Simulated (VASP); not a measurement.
# SrNbO3 (P4/mbm) in VASP: further runs, part 2 of 2

VASP 6.6.1. Earlier steps stand in the parts before.

**4. Single point, PBEsol (atoms displaced along a vibrational mode)**

Input file INCAR:

```
ALGO = Normal
EDIFF = 1E-6
ENCUT = 520
GGA = PS
ISIF = 2
ISMEAR = 1
LASPH = True
LCHARG = False
LREAL = False
LWAVE = False
NBANDS = 52
NELM = 80
PREC = Accurate
SIGMA = 0.2
```

Input file KPOINTS:

```
k-points
0
Gamma
  10 6 6
```

Input file POSCAR:

```
SrNbO3
1.0
   -4.0179897552      0.0000000000      0.0000000000
    0.0000000000     -4.0179897552     -4.0179897552
    0.0000000000     -4.0179897552      4.0179897552
Sr Nb O
2 2 6
Direct
    0.5000000000      0.0000000000      0.5000000000
    0.5000000000      0.5000000000      0.0000000000
    0.0000000000      0.0000000000      0.0000000000
    0.0000000000      0.5000000000      0.5000000000
    1.0000000000      0.2898209079      0.2101790921
    1.0000000000      0.7101790921      0.7898209079
    0.0000000000      0.7898209079      0.2898209079
    0.0000000000      0.2101790921      0.7101790921
    0.5000000000      1.0000000000      0.0000000000
    0.5000000000      0.5000000000      0.5000000000
```

Potentials or basis: VASP PAW PBE potentials, release 64 (Sr_sv, Nb_sv, O).

Command:

```bash
cat potpaw_PBE.64/Sr_sv/POTCAR potpaw_PBE.64/Nb_sv/POTCAR potpaw_PBE.64/O/POTCAR > POTCAR
mpirun -np 1 vasp_std > vasp.out
```

OUTCAR:

```text
EDIFF = 1E-6
   ENCUT = 520
   GGA = PS
   ISIF = 2
   ISMEAR = 1
   LASPH = True
   LREAL = False
   NELM = 80
   PREC = Accurate

 ion  position               nearest neighbor table
   1  0.500  0.000  0.500-   7 2.62   8 2.62   7 2.62   8 2.62   9 2.84  10 2.84   9 2.84  10 2.84
                             5 3.08   6 3.08   5 3.08   6 3.08   3 3.48   4 3.48   3 3.48   3 3.48
   2  0.500  0.500  0.000-   5 2.62   6 2.62   5 2.62   6 2.62  10 2.84   9 2.84   9 2.84  10 2.84
                             7 3.08   8 3.08   7 3.08   8 3.08   3 3.48   4 3.48   4 3.48   3 3.48
   3  0.000  0.000  0.000-   9 2.01   9 2.01   7 2.03   8 2.03   5 2.03   6 2.03   1 3.48   1 3.48
                             2 3.48   1 3.48   2 3.48   2 3.48   1 3.48   2 3.48
   4  0.000  0.500  0.500-  10 2.01  10 2.01   7 2.03   8 2.03   5 2.03   6 2.03   1 3.48   2 3.48
                             1 3.48   1 3.48   2 3.48   2 3.48   2 3.48   1 3.48
   5  0.000  0.290  0.210-   3 2.03   4 2.03   2 2.62   2 2.62   1 3.08   1 3.08
   6  0.000  0.710  0.790-   3 2.03   4 2.03   2 2.62   2 2.62   1 3.08   1 3.08
   7  0.000  0.790  0.290-   3 2.03   4 2.03   1 2.62   1 2.62   2 3.08   2 3.08
   8  0.000  0.210  0.710-   3 2.03   4 2.03   1 2.62   1 2.62   2 3.08   2 3.08
   9  0.500  0.000  0.000-   3 2.01   3 2.01   1 2.84   1 2.84   2 2.84   2 2.84
  10  0.500  0.500  0.500-   4 2.01   4 2.01   1 2.84   2 2.84   1 2.84   2 2.84

  LATTYP: Found a simple tetragonal cell.
 ALAT       =     5.6822956053
 C/A-ratio  =     0.7071067812

  Lattice vectors:

 A1 = (   0.0000000000,  -4.0179897552,  -4.0179897552)
 A2 = (   0.0000000000,  -4.0179897552,   4.0179897552)
 A3 = (  -4.0179897552,   0.0000000000,   0.0000000000)

Analysis of symmetry for initial positions (statically):
=====================================================================
 Subroutine PRICEL returns:
 Original cell was already a primitive cell.

 Routine SETGRP: Setting up the symmetry group for a
 simple tetragonal supercell.

 Subroutine GETGRP returns: Found 16 space group operations
 (whereof  8 operations were pure point group operations)
 out of a pool of 16 trial point group operations.
[... 158 lines left out ...]
   GGA     = PS    functional components
   LHFCALC =     F    Hartree Fock is set to
   AEXX    =    0.0000 exact exchange contribution
   IVDW    =     0    specifies the selected vdW correction
   LEPSILON=     F    determine dielectric tensor
   LRPA    =     F    only Hartree local field effects (RPA)
 non-spin polarized calculation
 Methfessel and Paxton  Order N= 1 SIGMA  =   0.20
  energy-cutoff  :      520.00
  volume of cell :      129.73
 maximum number of plane-waves:      3518
 NGX is ok and might be reduce to    30
   NGX = 15   NGY = 21   NGZ = 21

 number of electron      81.9999978 magnetization

 Free energy of the ion-electron system (eV)
  ---------------------------------------------------
  ext. energy  EPLUGINS =         0.00000000
  ---------------------------------------------------
  free energy    TOTEN  =       -86.15129334 eV

  energy without entropy =      -86.15222609  energy(sigma->0) =      -86.15160426

 E-fermi :   7.6949     XC(G=0): -11.3964

 val. band max:        7.6931134254   @ k =   0.2000   0.3333   0.0000
 cond. band min:       7.6969584877   @ k =   0.2000   0.1667   0.1667
 fundamental gap:      0.0038450623
 Fermi energy:         7.6949092589

 k-point     1 :       0.0000    0.0000    0.0000
  band No.  band energies     occupation
      1     -48.9566      2.00000
      2     -48.9514      2.00000
      3     -28.3944      2.00000
      4     -28.3652      2.00000
      5     -25.3142      2.00000
      6     -25.3142      2.00000
[... 1309 lines left out ...]
     51      12.2117      0.00000
     52      12.2394      0.00000

 [... further k-points ...]
[... 5 lines left out ...]
  --------------------------------------------------------------------------------------
  -------------------------------------------------------------------------------------
  Total        1.5669731     -2.6520750     -2.6520750      0.0000000      0.0000000     -0.0000000
  in kB       19.3515459    -32.7521576    -32.7521576      0.0000000      0.0000000     -0.0000000
  external PRESSURE =     -15.3842564 kB  Pullay stress =       0.0000000 kB

 VOLUME and BASIS-vectors are now :
 -----------------------------------------------------------------------------
  energy-cutoff  :      520.00
  volume of cell :      129.73
      direct lattice vectors                 reciprocal lattice vectors
    -4.017989755  0.000000000  0.000000000    -0.248880674  0.000000000  0.000000000
     0.000000000 -4.017989755 -4.017989755     0.000000000 -0.124440337 -0.124440337
     0.000000000 -4.017989755  4.017989755     0.000000000 -0.124440337  0.124440337

 POSITION                                       TOTAL-FORCE (eV/Angst)
 -----------------------------------------------------------------------------------
     -2.00899     -2.00899      2.00899         0.000000      0.000000      0.000000
     -2.00899     -2.00899     -2.00899         0.000000      0.000000     -0.000000
      0.00000      0.00000      0.00000         0.000000      0.000000      0.000000
      0.00000     -4.01799      0.00000         0.000000      0.000000      0.000000
      0.00000     -2.00899     -0.32000         0.000000      0.000000      0.165797
      0.00000     -6.02698      0.32000        -0.000000      0.000000     -0.165797
      0.00000     -4.33799     -2.00899         0.000000      0.165797     -0.000000
      0.00000     -3.69799      2.00899        -0.000000     -0.165797     -0.000000
     -2.00899      0.00000      0.00000         0.000000      0.000000      0.000000
     -2.00899     -4.01799      0.00000         0.000000      0.000000      0.000000
 -----------------------------------------------------------------------------------
    total drift:                               -0.000000     -0.000000      0.000000

  FREE ENERGIE OF THE ION-ELECTRON SYSTEM (eV)
  ---------------------------------------------------
  free  energy   TOTEN  =       -86.1512933438 eV

  energy  without entropy=      -86.1522260897  energy(sigma->0) =      -86.15160426
```

Run time: 4 min. Hardware: 1 thread of Intel Xeon 6975P-C (Granite Rapids), shared host; peak memory 0.45 GiB.

Results:

```yaml
Free_energy: -86.1513 eV
Pressure: -1.5 GPa
Largest_force: 0.166 eV/Å
Band_gap_on_the_k_mesh: zero (bands 41 and 42 overlap by 2.39 eV)
```

Forces on the atoms (eV/Å):
```
Sr   0.000  0.000  0.000
Sr   0.000  0.000  0.000
Nb   0.000  0.000  0.000
Nb   0.000  0.000  0.000
O    0.000  0.000  0.166
O    0.000  0.000 -0.166
O    0.000  0.166  0.000
O    0.000 -0.166  0.000
O    0.000  0.000  0.000
O    0.000  0.000  0.000
```

Caveat: the cell differs from its parent crystal (atoms displaced along a vibrational mode); the stress differs along the axes, from -3 to 2 GPa; the PAW data sets were made with another functional, which shifts forces and pressure a little.

**5. The runs side by side**

```tsv
cell	k mesh	gap on the mesh (eV)	pressure (GPa)	largest force (eV/Å)
a = 5.640, b = 5.640, c = 4.049 Å, 10 atoms, atomic positions A	6 × 6 × 10	none	0.0	0.02
a = 4.018, b = 5.682, c = 5.682 Å, 10 atoms, atomic positions B	10 × 6 × 6	none	-0.4	0.04
a = 4.018, b = 5.682, c = 5.682 Å, 10 atoms, atomic positions C	10 × 6 × 6	none	-1.5	0.17
```

Alike in all rows: task single point; level PBEsol; potentials or basis VASP PAW PBE potentials, release 64 (Sr_sv, Nb_sv, O); no spin polarisation; cutoff (eV) 520; smearing methfessel-paxton 0.2 eV.

Caveats: the PAW data sets were made with another functional, which shifts forces and pressure a little; the stress differs along the axes, from -3 to 2 GPa (at least some runs).

Absolute energies hang on the potentials; compare differences alone.

The gap in the log of VASP goes by the Fermi energy; the results here count the filled bands.